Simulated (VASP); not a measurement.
# LuPd (Pm-3m) in VASP: a series of runs

Runs on LuPd. Level: LDA. Tasks: single point.

All numbers are computed with VASP 6.6.1; they aren't measurements. Logs are shortened: lines on timing, memory, paths and dates and some standing lists are left out, and cuts for length are marked.

### 1 The cell of the first run

It takes space group Pm-3m (No. 221, cubic). Conventional cell: a = 3.415 Å, b = 3.415 Å, c = 3.415 Å, α = 90.00°, β = 90.00°, γ = 90.00°. Lu (site symmetry m-3m) has 8 Pd at 2.96 Å and 6 Lu at 3.42 Å within 3.9 Å. Within 3.9 Å of Pd (site symmetry m-3m) lie 8 Lu at 2.96 Å and 6 Pd at 3.42 Å.

### 2 Single point, LDA

The input, POSCAR:

```
LuPd
1.0
    3.4150000000      0.0000000000      0.0000000000
    0.0000000000      3.4150000000      0.0000000000
    0.0000000000      0.0000000000      3.4150000000
Lu Pd
1 1
Direct
    0.0000000000      0.0000000000      0.0000000000
    0.5000000000      0.5000000000      0.5000000000
```

The input, INCAR.step1:

```
  PREC = Accurate
  ENCUT = 520
  EDIFF = 1E-7
  ISMEAR = -1
  SIGMA = 0.03
  LREAL = F
  LASPH = T
  NELM = 100
  ALGO = Normal
  ISIF = 2
  LWAVE = F
  LCHARG = T
  LMAXMIX = 4
  GGA = CA
  NBANDS = 24
```

The input, KPOINTS.step1:

```
regular mesh
0
Gamma
  10 10 10
```

The input, INCAR.step2:

```
  PREC = Accurate
  ENCUT = 520
  EDIFF = 1E-7
  ISMEAR = -5
  SIGMA = 0.03
  LREAL = F
  LASPH = T
  NELM = 100
  ALGO = Normal
  ISIF = 2
  LWAVE = F
  LCHARG = F
  LMAXMIX = 4
  GGA = CA
  LORBIT = 10
  NEDOS = 2001
  ICHARG = 11
```

The input, KPOINTS.step2:

```
regular mesh
0
Gamma
  15 15 15
```

Potentials or basis: VASP PAW PBE potentials, release 64 (Lu, Pd).

Started as:

```
cat potpaw_PBE.64/Lu/POTCAR potpaw_PBE.64/Pd/POTCAR > POTCAR
cp INCAR.step1 INCAR
cp KPOINTS.step1 KPOINTS
mpirun -np 1 vasp_std > vasp.out
cp INCAR.step2 INCAR
cp KPOINTS.step2 KPOINTS
mpirun -np 1 vasp_std > vasp.out
```

OUTCAR:

```text
PREC = Accurate
   ENCUT = 520
   EDIFF = 1E-7
   ISMEAR = -5
   LREAL = F
   LASPH = T
   NELM = 100
   ISIF = 2
   GGA = CA
   LORBIT = 10
   ICHARG = 11

 ion  position               nearest neighbor table
   1  0.000  0.000  0.000-   2 2.96   2 2.96   2 2.96   2 2.96   2 2.96   2 2.96   2 2.96   2 2.96

   2  0.500  0.500  0.500-   1 2.96   1 2.96   1 2.96   1 2.96   1 2.96   1 2.96   1 2.96   1 2.96

  LATTYP: Found a simple cubic cell.
 ALAT       =     3.4150000000

  Lattice vectors:

 A1 = (   3.4150000000,   0.0000000000,   0.0000000000)
 A2 = (   0.0000000000,   3.4150000000,   0.0000000000)
 A3 = (   0.0000000000,   0.0000000000,   3.4150000000)

Analysis of symmetry for initial positions (statically):
=====================================================================
 Subroutine PRICEL returns:
 Original cell was already a primitive cell.

 Routine SETGRP: Setting up the symmetry group for a
 simple cubic supercell.

 Subroutine GETGRP returns: Found 48 space group operations
 (whereof 48 operations were pure point group operations)
 out of a pool of 48 trial point group operations.

The static configuration has the point symmetry O_h .

Analysis of symmetry for dynamics (positions and initial velocities):
=====================================================================
 Subroutine PRICEL returns:
 Original cell was already a primitive cell.

 Routine SETGRP: Setting up the symmetry group for a
 simple cubic supercell.

 Subroutine GETGRP returns: Found 48 space group operations
 (whereof 48 operations were pure point group operations)
 out of a pool of 48 trial point group operations.

The dynamic configuration has the point symmetry O_h .

 Subroutine INISYM returns: Found 48 space group operations
 (whereof 48 operations are pure point group operations),
 and found     1 'primitive' translations

----------------------------------------------------------------------------------------

                                     Primitive cell

  volume of cell :      39.8265

  direct lattice vectors                    reciprocal lattice vectors
     3.415000000  0.000000000  0.000000000     0.292825769  0.000000000  0.000000000
     0.000000000  3.415000000  0.000000000     0.000000000  0.292825769  0.000000000
     0.000000000  0.000000000  3.415000000     0.000000000  0.000000000  0.292825769

  length of vectors
     3.415000000  3.415000000  3.415000000     0.292825769  0.292825769  0.292825769

  position of ions in fractional coordinates (direct lattice)
     0.000000000  0.000000000  0.000000000
     0.500000000  0.500000000  0.500000000

  ion indices of the primitive-cell ions
   primitive index   ion index
                 1           1
                 2           2

----------------------------------------------------------------------------------------

 KPOINTS: regular mesh

Automatic generation of k-mesh.
 Grid dimensions read from file:
 generate k-points for:   15   15   15

 Generating k-lattice:

  Cartesian coordinates                     Fractional coordinates (reciprocal lattice)
     0.019521718  0.000000000  0.000000000     0.066666667  0.000000000  0.000000000
     0.000000000  0.019521718  0.000000000     0.000000000  0.066666667  0.000000000
     0.000000000  0.000000000  0.019521718     0.000000000  0.000000000  0.066666667

  Length of vectors
     0.019521718  0.019521718  0.019521718

  Shift w.r.t. Gamma in fractional coordinates (k-lattice)
     0.000000000  0.000000000  0.000000000

 TETIRR: Found   1667 inequivalent tetrahedra from    20250

 Subroutine IBZKPT returns following result:
 ===========================================

 Found    120 irreducible k-points:

 Following reciprocal coordinates:
            Coordinates               Weight
  0.000000  0.000000  0.000000      1.000000
  0.066667  0.000000  0.000000      6.000000
  0.133333  0.000000  0.000000      6.000000
  0.200000  0.000000  0.000000      6.000000
  0.266667  0.000000  0.000000      6.000000
  0.333333  0.000000  0.000000      6.000000
[... 16 lines left out ...]
  0.266667  0.200000  0.000000     24.000000
  0.333333  0.200000  0.000000     24.000000
 [... further k-points ...]
   k-points           NKPTS =    120   k-points in BZ     NKDIM =    120   number of bands    NBANDS=     21
   number of dos      NEDOS =   2001   number of ions     NIONS =      2
   total plane-waves  NPLWV =  21952
   dimension x,y,z NGX =    28 NGY =   28 NGZ =   28
   dimension x,y,z NGXF=    56 NGYF=   56 NGZF=   56
   ions per type =               1   1
   NGX,Y,Z   is equivalent  to a cutoff of  13.63, 13.63, 13.63 a.u.
   NGXF,Y,Z  is equivalent  to a cutoff of  27.26, 27.26, 27.26 a.u.
 SYSTEM =  unknown system
   PREC   = accura    normal or accurate (medium, high low for compatibility)
   ISTART =      0    job   : 0-new  1-cont  2-samecut
   ICHARG =     11    charge: 1-file 2-atom 10-const
   ISPIN  =      1    spin polarized calculation?
   LNONCOLLINEAR =      F non collinear calculations
   LSORBIT =      F    spin-orbit coupling
   LASPH  =      T    aspherical Exc in radial PAW
   ENCUT  =  520.0 eV  38.22 Ry    6.18 a.u.   6.35  6.35  6.35*2*pi/ulx,y,z
   NELM   =    100;   NELMIN=  2; NELMDL=  0     # of ELM steps
   EDIFF  = 0.1E-06   stopping-criterion for ELM
   LREAL  =      F    real-space projection
   EDIFFG = 0.1E-05   stopping-criterion for IOM
   NSW    =      0    number of steps for IOM
   IBRION =     -1    ionic relax: 0-MD 1-quasi-New 2-CG
   NFREE  =      0    steps in history (QN), initial steepest desc. (CG)
   ISIF   =      2    stress and relaxation
   ISYM   =      2    0-nonsym 1-usesym 2-fastsym
   POTIM  = 0.5000    time-step for ionic-motion
   TEBEG  =    0.0;   TEEND  =   0.0 temperature during run
   PSTRESS=    0.0 pullay stress
   NELECT =      35.0000    total number of electrons
   NUPDOWN=      -1.0000    fix difference up-down
   EMIN   =  10.00;   EMAX   =-10.00  energy-range for DOS
   EFERMI =   0.00;   METHOD = LEGACY
   ISMEAR =    -5;   SIGMA  =   0.03  broadening in eV -4-tet -1-fermi 0-gaus
   EFERMI_NEDOS =   21; number of points for ismear=-14 and -15
   IALGO  =     38    algorithm
   IMIX   =      4    mixing-type and parameters
     AMIX     =   0.40;   BMIX     =  1.00
     AMIX_MAG =   1.60;   BMIX_MAG =  1.00
  volume/ion in A,a.u.               =      19.91       134.38
  Fermi-wavevector in a.u.,A,eV,Ry     =   1.568099  2.963277 33.455834  2.458934
  Thomas-Fermi vector in A             =   2.670181
   LORBIT       =     10    0 simple, 1 ext, 2 COOP (PROOUT), +10 PAW based schemes
   GGA     = CA    functional components
   LHFCALC =     F    Hartree Fock is set to
   AEXX    =    0.0000 exact exchange contribution
   IVDW    =     0    specifies the selected vdW correction
   LEPSILON=     F    determine dielectric tensor
   LRPA    =     F    only Hartree local field effects (RPA)
 non-spin polarized calculation
 Fermi weights with tetrahedron method with Bloechl corrections
  energy-cutoff  :      520.00
  volume of cell :       39.83
 maximum number of plane-waves:      1087
 NGX is ok and might be reduce to    28

 number of electron      35.0000009 magnetization

 Free energy of the ion-electron system (eV)
  ---------------------------------------------------
  ext. energy  EPLUGINS =         0.00000000
  ---------------------------------------------------
  free energy    TOTEN  =       -13.50693649 eV

  energy without entropy =      -13.50693649  energy(sigma->0) =      -13.50693649

 E-fermi :   5.5457     XC(G=0): -12.4196

 val. band max:        5.6262394254   @ k =   0.4000   0.4000   0.2667
 cond. band min:       5.5657997551   @ k =   0.4000   0.2667   0.2000
 fundamental gap:     -0.0604396703
 Fermi energy:         5.5456726641

 k-point     1 :       0.0000    0.0000    0.0000
  band No.  band energies     occupation
      1     -50.4589      2.00000
      2     -21.2020      2.00000
      3     -21.2020      2.00000
      4     -21.2020      2.00000
      5      -1.5912      2.00000
      6       0.4856      2.00000
[... 13 lines left out ...]
     20      11.2688      0.00000
     21      11.2688      0.00000

 k-point     2 :       0.0667    0.0000    0.0000
  band No.  band energies     occupation
      1     -50.4583      2.00000
      2     -21.2167      2.00000
      3     -21.2011      2.00000
      4     -21.2011      2.00000
      5      -1.5082      2.00000
      6       0.4714      2.00000
[... 13 lines left out ...]
     20      10.8083      0.00000
     21      10.8089      0.00000

 k-point     3 :       0.1333    0.0000    0.0000
  band No.  band energies     occupation
      1     -50.4568      2.00000
      2     -21.2580      2.00000
      3     -21.1984      2.00000
      4     -21.1984      2.00000
      5      -1.2637      2.00000
      6       0.4395      2.00000
[... 13 lines left out ...]
     20      10.0537      0.00000
     21      10.0537      0.00000

 k-point     4 :       0.2000    0.0000    0.0000
  band No.  band energies     occupation
      1     -50.4545      2.00000
      2     -21.3182      2.00000
      3     -21.1946      2.00000
      4     -21.1946      2.00000
      5      -0.8715      2.00000
      6       0.4055      2.00000
[... 13 lines left out ...]
     20       9.3376      0.00000
     21       9.3376      0.00000

 k-point     5 :       0.2667    0.0000    0.0000
  band No.  band energies     occupation
      1     -50.4518      2.00000
      2     -21.3864      2.00000
      3     -21.1901      2.00000
      4     -21.1901      2.00000
      5      -0.3551      2.00000
      6       0.3767      2.00000
[... 13 lines left out ...]
     20       8.7258      0.00000
     21       8.7258      0.00000

 k-point     6 :       0.3333    0.0000    0.0000
  band No.  band energies     occupation
      1     -50.4493      2.00000
      2     -21.4507      2.00000
      3     -21.1858      2.00000
      4     -21.1858      2.00000
      5       0.2416      2.00000
      6       0.3554      2.00000
[... 13 lines left out ...]
     20       8.2457      0.00000
     21       8.2457      0.00000

 k-point     7 :       0.4000    0.0000    0.0000
  band No.  band energies     occupation
      1     -50.4473      2.00000
      2     -21.5004      2.00000
      3     -21.1825      2.00000
      4     -21.1825      2.00000
      5       0.3415      2.00000
      6       0.4342      2.00000
[... 13 lines left out ...]
     20       7.9152      0.00000
     21       7.9152      0.00000
[... 291 lines left out ...]
      1     -50.4454      2.00000
      2     -21.4922      2.00000
      3     -21.2334      2.00000
      4     -21.1773      2.00000
      5       0.3607      2.00000
      6       0.4350      2.00000
[... 13 lines left out ...]
     20       7.8221      0.00000
     21       8.2668      0.00000

 k-point    21 :       0.4667    0.1333    0.0000
  band No.  band energies     occupation
      1     -50.4443      2.00000
      2     -21.5187      2.00000
      3     -21.2312      2.00000
      4     -21.1753      2.00000
      5       0.3559      2.00000
      6       0.4337      2.00000
[... 13 lines left out ...]
     20       7.7407      0.00000
     21       8.1637      0.00000

 k-point    22 :       0.2000    0.2000    0.0000
  band No.  band energies     occupation
      1     -50.4502      2.00000
      2     -21.3143      2.00000
      3     -21.2993      2.00000
      4     -21.1859      2.00000
      5      -0.2679      2.00000
      6       0.4112      2.00000
[... 13 lines left out ...]
     20       7.8139      0.00000
     21       9.0004      0.00000

 k-point    23 :       0.2667    0.2000    0.0000
  band No.  band energies     occupation
      1     -50.4476      2.00000
      2     -21.3736      2.00000
      3     -21.2992      2.00000
      4     -21.1806      2.00000
      5       0.1245      2.00000
      6       0.4115      2.00000
[... 13 lines left out ...]
     20       7.6372      0.00000
     21       8.8427      0.00000

 k-point    24 :       0.3333    0.2000    0.0000
  band No.  band energies     occupation
      1     -50.4452      2.00000
      2     -21.4353      2.00000
      3     -21.2932      2.00000
      4     -21.1756      2.00000
      5       0.3669      2.00000
      6       0.4324      2.00000
[... 13 lines left out ...]
     20       7.6783      0.00000
     21       8.7215      0.00000

 [... further k-points ...]

------------------------ aborting loop because EDIFF is reached ----------------------------------------

  FORCE on cell =-STRESS in cart. coord.  units (eV):
  Direction    XX          YY          ZZ          XY          YZ          ZX
  --------------------------------------------------------------------------------------
  -------------------------------------------------------------------------------------
  Total       -1.6212507     -1.6212507     -1.6212507      0.0000000     -0.0000000      0.0000000
  in kB      -65.2211760    -65.2211760    -65.2211760      0.0000000     -0.0000000      0.0000000
  external PRESSURE =     -65.2211760 kB  Pullay stress =       0.0000000 kB

 VOLUME and BASIS-vectors are now :
 -----------------------------------------------------------------------------
  energy-cutoff  :      520.00
  volume of cell :       39.83
      direct lattice vectors                 reciprocal lattice vectors
     3.415000000  0.000000000  0.000000000     0.292825769  0.000000000  0.000000000
     0.000000000  3.415000000  0.000000000     0.000000000  0.292825769  0.000000000
     0.000000000  0.000000000  3.415000000     0.000000000  0.000000000  0.292825769

 POSITION                                       TOTAL-FORCE (eV/Angst)
 -----------------------------------------------------------------------------------
      0.00000      0.00000      0.00000         0.000000      0.000000      0.000000
      1.70750      1.70750      1.70750         0.000000      0.000000      0.000000
 -----------------------------------------------------------------------------------
    total drift:                               -0.000000      0.000000      0.000000

  FREE ENERGIE OF THE ION-ELECTRON SYSTEM (eV)
  ---------------------------------------------------
  free  energy   TOTEN  =       -13.5069364939 eV

  energy  without entropy=      -13.5069364939  energy(sigma->0) =      -13.50693649

 total charge

# of ion       s       p       d       f       tot
--------------------------------------------------
    1        2.326   6.089   0.817  13.998  23.229
    2        0.587   0.382   8.512   0.000   9.481
--------------------------------------------------
tot          2.912   6.471   9.329  13.998  32.710
```

Wall time 1.8 min (1 thread of Intel Xeon Platinum 8488C (Sapphire Rapids), shared host); peak memory 0.24 GiB.

Results:

```yaml
Valence_electrons_inside_the_program's_atomic_spheres: Lu 23.23; Pd 9.48
```

Caveat: the PAW data sets were made with another functional, which shifts forces and pressure a little; spin-orbit coupling is left out, which moves the levels of the heavy elements.

### 3 Single point, LDA

POSCAR is that of step 2.

The input, INCAR.step1:

```
SYSTEM = LuPd
PREC = Accurate
ENCUT = 520
EDIFF = 1E-6
ISMEAR = -1
SIGMA = 0.03
LREAL = .False.
LASPH = .True.
NELM = 60
ALGO = Normal
ISIF = 2
LWAVE = .False.
LCHARG = .True.
LMAXMIX = 4
GGA = CA
NBANDS = 24
```

The input, KPOINTS.step1:

```
regular mesh
0
Gamma
  10 10 10
  0 0 0
```

The input, INCAR.step2:

```
SYSTEM = LuPd
PREC = Accurate
ENCUT = 520
EDIFF = 1E-6
ISMEAR = -5
SIGMA = 0.03
LREAL = .False.
LASPH = .True.
NELM = 60
ALGO = Normal
ISIF = 2
LWAVE = .False.
LCHARG = .False.
LMAXMIX = 4
GGA = CA
LORBIT = 11
NBANDS = 24
NEDOS = 2001
ICHARG = 11
```

The input, KPOINTS.step2:

```
regular mesh
0
Gamma
  15 15 15
  0 0 0
```

Potentials or basis: VASP PAW PBE potentials, release 64 (Lu, Pd).

Started as:

```
cat potpaw_PBE.64/Lu/POTCAR potpaw_PBE.64/Pd/POTCAR > POTCAR
cp INCAR.step1 INCAR
cp KPOINTS.step1 KPOINTS
mpirun -np 1 vasp_std > vasp.out
cp INCAR.step2 INCAR
cp KPOINTS.step2 KPOINTS
mpirun -np 1 vasp_std > vasp.out
```

It took 1.8 min on 1 thread of Intel Xeon Platinum 8488C (Sapphire Rapids), shared host; peak memory 0.24 GiB.

It converged, with:

| Quantity | Value |
| --- | --- |
| Valence electrons inside the program's atomic spheres | Lu 23.23; Pd 9.48 |

Levels at points of the mesh, in eV from the Fermi level:
| k point | band 15 | band 16 | band 17 | band 18 | band 19 | band 20 |
| --- | --- | --- | --- | --- | --- | --- |
| (0.00, 0.00, 0.00) | -2.90 | -2.90 | -2.90 | 1.61 | 1.61 | 5.72 |

Caveat: the PAW data sets were made with another functional, which shifts forces and pressure a little; spin-orbit coupling is left out, which moves the levels of the heavy elements.
